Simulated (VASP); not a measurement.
# Si12N16Cl (a cell with a defect) in VASP: a series of runs

Aim: see how the results for Si12N16Cl (a cell with a defect) move with the level of theory and the settings. Levels: PBE, LDA. Tasks: single point.

Program: VASP 6.6.1. These are calculated values, not measurements. Logs are shortened: lines on timing, memory, paths and dates and some standing lists are left out, and cuts for length are marked.

### Step 1. The cell of the first run

The cell holds a defect, 29 atoms: a = 7.663 Å, b = 7.663 Å, c = 5.852 Å, α = 90.00°, β = 90.00°, γ = 120.00°.

### Step 2. Single point, PBE

File INCAR:

```
  ALGO = Normal
  EDIFF = 1E-6
  ENCUT = 520
  GGA = PE
  GGA_COMPAT = False
  ISIF = 2
  ISMEAR = -1
  LASPH = True
  LCHARG = False
  LREAL = False
  LWAVE = False
  NBANDS = 88
  NELECT = 136.0
  NELM = 120
  PREC = Accurate
  SIGMA = 0.01
```

File KPOINTS:

```
Automatic mesh
0
Gamma
  1 1 1
  0.25 0.25 0.25
```

File POSCAR:

```
Si12N16Cl
1.0
    7.6633883346      0.0000000000      0.0000000000
   -3.8316941673      6.6366889768      0.0000000000
    0.0000000000      0.0000000000      5.8522779955
Si N Cl
12 16 1
Direct
    0.2356298130      0.8276979427      0.3830159522
    0.4064707129      0.2342324918      0.1371407192
    0.8276503391      0.5916129220      0.1373565756
    0.1713389468      0.4063278993      0.3822555843
    0.5924783101      0.7637596518      0.3823661572
    0.7634583297      0.1703525425      0.1366060657
    0.2333691692      0.8259778357      0.8815809241
    0.4060534961      0.2321553178      0.6383030645
    0.8260544274      0.5928081979      0.6387025157
    0.1729591755      0.4053008886      0.8809036505
    0.5928886374      0.7658603986      0.8811862186
    0.7655294430      0.1720842669      0.6380475353
    0.3330871620      0.6657301144      0.3735889771
    0.6658925122      0.3322161693      0.1459433438
    0.9713292606      0.6728393772      0.3876111130
    0.2974705499      0.9714918672      0.1330959153
    0.6736921822      0.7010993314      0.1322364215
    0.3252925056      0.2969270031      0.3873030671
    0.0276558011      0.3249857572      0.1319882994
    0.7016407742      0.0265659721      0.3864910447
    0.3330079872      0.6656878281      0.8840050731
    0.6659624847      0.3324333424      0.6355966060
    0.9706826390      0.6454314626      0.8904166954
    0.3247699651      0.9711249354      0.6304147441
    0.6462815505      0.6743691671      0.6304193527
    0.3525843058      0.3236085900      0.8890736676
    0.0282555186      0.3523901384      0.6292831072
    0.6745556755      0.0269583802      0.8891600319
   -0.0003935565     -0.0011673572     -0.2406145321
```

Potentials or basis: VASP PAW PBE potentials, release 64 (Si, N, Cl).

The run is started by

```bash
$ cat potpaw_PBE.64/Si/POTCAR potpaw_PBE.64/N/POTCAR potpaw_PBE.64/Cl/POTCAR > POTCAR
$ mpirun -np 1 vasp_std > vasp.out
```

OUTCAR:

```text
EDIFF = 1E-6
   ENCUT = 520
   GGA = PE
   ISIF = 2
   ISMEAR = -1
   LASPH = True
   LREAL = False
   NELECT = 136.0
   NELM = 120
   PREC = Accurate

 ion  position               nearest neighbor table
   1  0.236  0.828  0.383-  24 1.74  13 1.74  16 1.75  15 1.76   7 2.92   7 2.93   5 3.01   4 3.01
                             2 3.07   3 3.08   8 3.08   9 3.11
   2  0.406  0.234  0.137-  14 1.74  26 1.74  18 1.75  16 1.75   8 2.92   8 2.93   6 3.01   3 3.01
                             1 3.07   4 3.07  10 3.08   7 3.10
   3  0.828  0.592  0.137-  23 1.73  14 1.74  15 1.75  17 1.76   9 2.92   9 2.93   6 3.01   2 3.01
                             5 3.07   1 3.08   7 3.09  11 3.11
   4  0.171  0.406  0.382-  27 1.73  13 1.74  19 1.75  18 1.76  10 2.92  10 2.93   5 3.01   1 3.01
                             2 3.07   6 3.07  12 3.09   8 3.11
   5  0.592  0.764  0.382-  13 1.74  25 1.74  17 1.75  20 1.75  11 2.92  11 2.93   1 3.01   4 3.01
                             6 3.07   3 3.07   9 3.08  12 3.10
   6  0.763  0.170  0.137-  28 1.74  14 1.74  20 1.75  19 1.76  12 2.92  12 2.93   2 3.01   3 3.01
                             5 3.07   4 3.07  11 3.08  10 3.11
   7  0.233  0.826  0.882-  21 1.74  16 1.76  24 1.76  23 1.78  29 2.80   1 2.92   1 2.93  11 3.01
                            10 3.02   8 3.06   9 3.06   3 3.09   2 3.10
   8  0.406  0.232  0.638-  22 1.74  18 1.76  26 1.76  24 1.77  29 2.80   2 2.92   2 2.93  12 3.01
                             9 3.02  10 3.06   7 3.06   1 3.08   4 3.11
   9  0.826  0.593  0.639-  22 1.74  15 1.76  23 1.76  25 1.78  29 2.79   3 2.92   3 2.93   8 3.02
                            12 3.02  11 3.06   7 3.06   5 3.08   1 3.11
  10  0.173  0.405  0.881-  21 1.74  19 1.76  27 1.76  26 1.78  29 2.80   4 2.92   4 2.93  11 3.02
                             7 3.02   8 3.06  12 3.06   2 3.08   6 3.11
  11  0.593  0.766  0.881-  21 1.74  17 1.76  25 1.76  28 1.77  29 2.80   5 2.92   5 2.93   7 3.01
                            10 3.02   9 3.06  12 3.06   6 3.08   3 3.11
  12  0.766  0.172  0.638-  22 1.74  20 1.76  28 1.76  27 1.78  29 2.80   6 2.92   6 2.93   8 3.01
                             9 3.02  11 3.06  10 3.06   4 3.09   5 3.10
  13  0.333  0.666  0.374-   5 1.74   4 1.74   1 1.74
  14  0.666  0.332  0.146-   2 1.74   3 1.74   6 1.74
  15  0.971  0.673  0.388-   3 1.75   9 1.76   1 1.76
  16  0.297  0.971  0.133-   1 1.75   2 1.75   7 1.76
  17  0.674  0.701  0.132-   5 1.75   3 1.76  11 1.76
  18  0.325  0.297  0.387-   2 1.75   4 1.76   8 1.76
[... 8 lines left out ...]
  27  0.028  0.352  0.629-   4 1.73  10 1.76  12 1.78
  28  0.675  0.027  0.889-   6 1.74  12 1.76  11 1.77
  29  1.000  0.999  0.759-   9 2.79   8 2.80  10 2.80  11 2.80   7 2.80  12 2.80

  LATTYP: Found a hexagonal cell.
 ALAT       =     7.6633883346
 C/A-ratio  =     0.7636671587

  Lattice vectors:

 A1 = (   7.6633883346,   0.0000000000,   0.0000000000)
 A2 = (  -3.8316941673,   6.6366889768,   0.0000000000)
 A3 = (   0.0000000000,   0.0000000000,   5.8522779955)

Analysis of symmetry for initial positions (statically):
=====================================================================
 Subroutine PRICEL returns:
 Original cell was already a primitive cell.

 Routine SETGRP: Setting up the symmetry group for a
 hexagonal supercell.

 Subroutine GETGRP returns: Found  1 space group operations
 (whereof  1 operations were pure point group operations)
 out of a pool of 24 trial point group operations.

The static configuration has the point symmetry C_1 .

Analysis of symmetry for dynamics (positions and initial velocities):
=====================================================================
 Subroutine PRICEL returns:
 Original cell was already a primitive cell.

 Routine SETGRP: Setting up the symmetry group for a
 hexagonal supercell.

 Subroutine GETGRP returns: Found  1 space group operations
 (whereof  1 operations were pure point group operations)
 out of a pool of 24 trial point group operations.

The dynamic configuration has the point symmetry C_1 .

 Subroutine INISYM returns: Found  1 space group operations
 (whereof  1 operations are pure point group operations),
 and found     1 'primitive' translations

----------------------------------------------------------------------------------------

                                     Primitive cell

  volume of cell :     297.6441

  direct lattice vectors                    reciprocal lattice vectors
     7.663388335  0.000000000  0.000000000     0.130490581  0.075338772  0.000000000
    -3.831694167  6.636688977  0.000000000     0.000000000  0.150677545  0.000000000
     0.000000000  0.000000000  5.852277995     0.000000000  0.000000000  0.170873633

  length of vectors
     7.663388335  7.663388335  5.852277995     0.150677545  0.150677545  0.170873633

  position of ions in fractional coordinates (direct lattice)
     0.235629813  0.827697943  0.383015952
     0.406470713  0.234232492  0.137140719
     0.827650339  0.591612922  0.137356576
     0.171338947  0.406327899  0.382255584
     0.592478310  0.763759652  0.382366157
     0.763458330  0.170352542  0.136606066
[... 21 lines left out ...]
     0.674555676  0.026958380  0.889160032
     0.999606443  0.998832643  0.759385468

  ion indices of the primitive-cell ions
   primitive index   ion index
                 1           1
                 2           2
                 3           3
                 4           4
                 5           5
                 6           6
[... 21 lines left out ...]
                28          28
                29          29

----------------------------------------------------------------------------------------

 KPOINTS: Automatic mesh

Automatic generation of k-mesh.
 Grid dimensions read from file:
 generate k-points for:    1    1    1

 Generating k-lattice:

  Cartesian coordinates                     Fractional coordinates (reciprocal lattice)
     0.130490581  0.075338772  0.000000000     1.000000000 -0.000000000  0.000000000
     0.000000000  0.150677545  0.000000000     0.000000000  1.000000000  0.000000000
     0.000000000  0.000000000  0.170873633     0.000000000  0.000000000  1.000000000

  Length of vectors
     0.150677545  0.150677545  0.170873633

  Shift w.r.t. Gamma in fractional coordinates (k-lattice)
     0.250000000  0.250000000  0.250000000

 Subroutine IBZKPT returns following result:
 ===========================================

 Found      6 irreducible k-points:

 Following reciprocal coordinates:
            Coordinates               Weight
  0.250000  0.250000  0.250000      2.000000
 -0.250000  0.500000  0.250000      2.000000
  0.500000  0.250000  0.250000      2.000000
 -0.250000 -0.250000  0.250000      2.000000
  0.250000  0.500000  0.250000      2.000000
  0.500000 -0.250000  0.250000      2.000000
   k-points           NKPTS =      6   k-points in BZ     NKDIM =      6   number of bands    NBANDS=     88
   number of dos      NEDOS =    301   number of ions     NIONS =     29
   total plane-waves  NPLWV = 172800
   dimension x,y,z NGX =    60 NGY =   60 NGZ =   48
   dimension x,y,z NGXF=   120 NGYF=  120 NGZF=   96
   ions per type =              12  16   1
   NGX,Y,Z   is equivalent  to a cutoff of  13.02, 13.02, 13.64 a.u.
   NGXF,Y,Z  is equivalent  to a cutoff of  26.03, 26.03, 27.27 a.u.
 SYSTEM =  unknown system
   PREC   = accura    normal or accurate (medium, high low for compatibility)
   ISTART =      0    job   : 0-new  1-cont  2-samecut
   ICHARG =      2    charge: 1-file 2-atom 10-const
   ISPIN  =      1    spin polarized calculation?
   LNONCOLLINEAR =      F non collinear calculations
   LSORBIT =      F    spin-orbit coupling
   LASPH  =      T    aspherical Exc in radial PAW
   ENCUT  =  520.0 eV  38.22 Ry    6.18 a.u.  14.25 14.25 10.88*2*pi/ulx,y,z
   NELM   =    120;   NELMIN=  2; NELMDL= -5     # of ELM steps
   EDIFF  = 0.1E-05   stopping-criterion for ELM
   LREAL  =      F    real-space projection
   EDIFFG = 0.1E-04   stopping-criterion for IOM
   NSW    =      0    number of steps for IOM
   IBRION =     -1    ionic relax: 0-MD 1-quasi-New 2-CG
   NFREE  =      0    steps in history (QN), initial steepest desc. (CG)
   ISIF   =      2    stress and relaxation
   ISYM   =      2    0-nonsym 1-usesym 2-fastsym
   POTIM  = 0.5000    time-step for ionic-motion
   TEBEG  =    0.0;   TEEND  =   0.0 temperature during run
   PSTRESS=    0.0 pullay stress
   NELECT =     136.0000    total number of electrons
   NUPDOWN=      -1.0000    fix difference up-down
   EMIN   =  10.00;   EMAX   =-10.00  energy-range for DOS
   EFERMI =   0.00;   METHOD = LEGACY
   ISMEAR =    -1;   SIGMA  =   0.01  broadening in eV -4-tet -1-fermi 0-gaus
   EFERMI_NEDOS =   21; number of points for ismear=-14 and -15
   IALGO  =     38    algorithm
   IMIX   =      4    mixing-type and parameters
     AMIX     =   0.40;   BMIX     =  1.00
     AMIX_MAG =   1.60;   BMIX_MAG =  1.00
  volume/ion in A,a.u.               =      10.26        69.26
  Fermi-wavevector in a.u.,A,eV,Ry     =   1.260923  2.382800 21.632283  1.589928
  Thomas-Fermi vector in A             =   2.394409
   LORBIT       =      0    0 simple, 1 ext, 2 COOP (PROOUT), +10 PAW based schemes
   GGA     = PE    functional components
   LHFCALC =     F    Hartree Fock is set to
   AEXX    =    0.0000 exact exchange contribution
   IVDW    =     0    specifies the selected vdW correction
   LEPSILON=     F    determine dielectric tensor
   LRPA    =     F    only Hartree local field effects (RPA)
 non-spin polarized calculation
  energy-cutoff  :      520.00
  volume of cell :      297.64
 maximum number of plane-waves:      8005
 NGX is ok and might be reduce to    60
   NGX = 29   NGY = 29   NGZ = 21

 number of electron     135.9999997 magnetization

 Free energy of the ion-electron system (eV)
  ---------------------------------------------------
  ext. energy  EPLUGINS =         0.00000000
  ---------------------------------------------------
  free energy    TOTEN  =      -220.37428661 eV

  energy without entropy =     -220.37428661  energy(sigma->0) =     -220.37428661

 E-fermi :   7.7957     XC(G=0): -11.1371

 val. band max:        7.5419053840   @ k =   0.5000  -0.2500   0.2500
 cond. band min:      11.8207984022   @ k =   0.5000  -0.2500   0.2500
 fundamental gap:      4.2788930182
 Fermi energy:         7.7957260035

 k-point     1 :       0.2500    0.2500    0.2500
  band No.  band energies     occupation
      1     -10.5030      2.00000
      2     -10.0262      2.00000
      3      -9.9128      2.00000
      4      -9.2492      2.00000
      5      -8.8896      2.00000
      6      -8.8511      2.00000
[... 72 lines left out ...]
     79      13.3661      0.00000
     80      13.5132      0.00000

 k-point     2 :      -0.2500    0.5000    0.2500
  band No.  band energies     occupation
      1     -10.4999      2.00000
      2     -10.0365      2.00000
      3      -9.9049      2.00000
      4      -9.2492      2.00000
      5      -8.9074      2.00000
      6      -8.8578      2.00000
[... 324 lines left out ...]
 k-point     6 :       0.5000   -0.2500    0.2500
  band No.  band energies     occupation
      1     -10.5051      2.00000
      2     -10.0152      2.00000
      3      -9.9196      2.00000
      4      -9.2541      2.00000
      5      -8.8898      2.00000
      6      -8.8412      2.00000
[... 72 lines left out ...]
     79      13.3872      0.00000
     80      13.4065      0.00000
 [bands above 80 left out]

------------------------ aborting loop because EDIFF is reached ----------------------------------------

  FORCE on cell =-STRESS in cart. coord.  units (eV):
  Direction    XX          YY          ZZ          XY          YZ          ZX
  --------------------------------------------------------------------------------------
  -------------------------------------------------------------------------------------
  Total       20.0306102     20.3571577      9.4041948     -0.2857115     -0.0350533     -0.2533864
  in kB      107.8220330    109.5797934     50.6214933     -1.5379457     -0.1886869     -1.3639441
  external PRESSURE =      89.3411066 kB  Pullay stress =       0.0000000 kB

 VOLUME and BASIS-vectors are now :
 -----------------------------------------------------------------------------
  energy-cutoff  :      520.00
  volume of cell :      297.64
      direct lattice vectors                 reciprocal lattice vectors
     7.663388335  0.000000000  0.000000000     0.130490581  0.075338772  0.000000000
    -3.831694167  6.636688977  0.000000000     0.000000000  0.150677545  0.000000000
     0.000000000  0.000000000  5.852277995     0.000000000  0.000000000  0.170873633

 POSITION                                       TOTAL-FORCE (eV/Angst)
 -----------------------------------------------------------------------------------
     -1.36576      5.49317      2.24152        -0.105092     -0.121370      0.016047
      2.21744      1.55453      0.80259        -0.035143      0.097599     -0.038922
      4.07573      3.92635      0.80385        -0.019360      0.018280      0.013963
     -0.24389      2.69667      2.23707         0.006055     -0.018871     -0.009204
      1.61390      5.06884      2.23771         0.039961     -0.086035      0.039387
      5.19794      1.13058      0.79946         0.101081      0.109239     -0.019215
[... 21 lines left out ...]
      5.06609      0.17891      5.20361         0.005956      0.110134      0.011996
      3.83315      6.62894      4.44413        -0.001937      0.001326     -0.000220
 -----------------------------------------------------------------------------------
    total drift:                                0.000064     -0.000181      0.000230

  FREE ENERGIE OF THE ION-ELECTRON SYSTEM (eV)
  ---------------------------------------------------
  free  energy   TOTEN  =      -220.3742866077 eV

  energy  without entropy=     -220.3742866077  energy(sigma->0) =     -220.37428661
```

It took 4.6 min on 1 thread of Intel Xeon (Emerald Rapids), shared host; peak memory 0.49 GiB.

What came out:

| Quantity | Value |
| --- | --- |
| Free energy | -220.3743 eV |
| Largest force | 0.161 eV/Å |

Forces in eV/Å, atoms in the order of the input:
```
Si  -0.105 -0.121  0.016
Si  -0.035  0.098 -0.039
Si  -0.019  0.018  0.014
Si   0.006 -0.019 -0.009
Si   0.040 -0.086  0.039
Si   0.101  0.109 -0.019
Si  -0.105 -0.094  0.048
Si  -0.032  0.068 -0.026
Si   0.048 -0.031  0.015
Si  -0.054  0.035 -0.012
Si   0.035 -0.066  0.034
Si   0.107  0.092 -0.058
N   -0.032  0.040  0.070
N    0.022 -0.038 -0.069
N    0.100  0.077 -0.032
N    0.040 -0.082 -0.042
N   -0.002 -0.017  0.050
N    0.011  0.013 -0.057
N   -0.090 -0.062  0.031
N   -0.048  0.074  0.045
N   -0.039 -0.010  0.080
N    0.042  0.002 -0.081
N    0.070  0.108 -0.096
N   -0.009 -0.117 -0.011
N   -0.035  0.047 -0.083
N    0.043 -0.051  0.092
N   -0.063 -0.100  0.087
N    0.006  0.110  0.012
Cl  -0.002  0.001  0.000
```

Caveat: the cell carries a net charge on a neutralising background, which shifts energy and pressure; the cell is charged against a uniform background, so pressure and absolute levels hang on convention.

### Step 3. Single point, LDA

Changes to INCAR since step 2:

```diff
@@ -3,3 +3,2 @@
   ENCUT = 520
-  GGA = PE
   GGA_COMPAT = False
```

KPOINTS is that of step 2.

POSCAR is that of step 2.

Potentials or basis: VASP PAW LDA potentials, release 64 (Si, N, Cl).

The run is started by

```bash
$ cat potpaw_LDA.64/Si/POTCAR potpaw_LDA.64/N/POTCAR potpaw_LDA.64/Cl/POTCAR > POTCAR
$ mpirun -np 1 vasp_std > vasp.out
```

It took 4 min on 1 thread of Intel Xeon 8481C, shared host; peak memory 0.38 GiB.

Results (log left out):

| Property | Result |
| --- | --- |
| Free energy | -245.3773 eV |
| Largest force | 0.225 eV/Å |

Forces on the atoms (eV/Å):
```
Si  -0.076 -0.138  0.016
Si  -0.003  0.109 -0.039
Si  -0.021 -0.016  0.011
Si   0.009  0.015 -0.007
Si   0.008 -0.098  0.039
Si   0.072  0.126 -0.019
Si  -0.058 -0.124  0.052
Si   0.019  0.090 -0.030
Si   0.041 -0.086  0.010
Si  -0.047  0.090 -0.006
Si  -0.016 -0.088  0.038
Si   0.060  0.123 -0.062
N   -0.031  0.041  0.094
N    0.022 -0.038 -0.092
N    0.095  0.041 -0.027
N    0.070 -0.096 -0.045
N   -0.032 -0.033  0.045
N    0.041  0.028 -0.052
N   -0.086 -0.026  0.026
N   -0.078  0.090  0.048
N   -0.037 -0.008  0.072
N    0.040  0.000 -0.072
N   -0.007  0.194 -0.112
N   -0.124 -0.133  0.007
N    0.007  0.155 -0.062
N    0.001 -0.159  0.071
N    0.014 -0.186  0.104
N    0.119  0.127 -0.007
Cl  -0.002  0.001  0.000
```

Levels at points of the mesh, in eV from the Fermi level:
| k point | band 65 | band 66 | band 67 | band 68 | band 69 | band 70 | band 71 | band 72 |
| --- | --- | --- | --- | --- | --- | --- | --- | --- |
| (0.25, 0.25, 0.25) | -1.25 | -1.12 | -0.50 | -0.40 | 3.90 | 4.16 | 4.41 | 4.49 |

Caveat: the cell carries a net charge on a neutralising background, which shifts energy and pressure; the cell is charged against a uniform background, so pressure and absolute levels hang on convention.

(Part 1 of 2 ends here.)
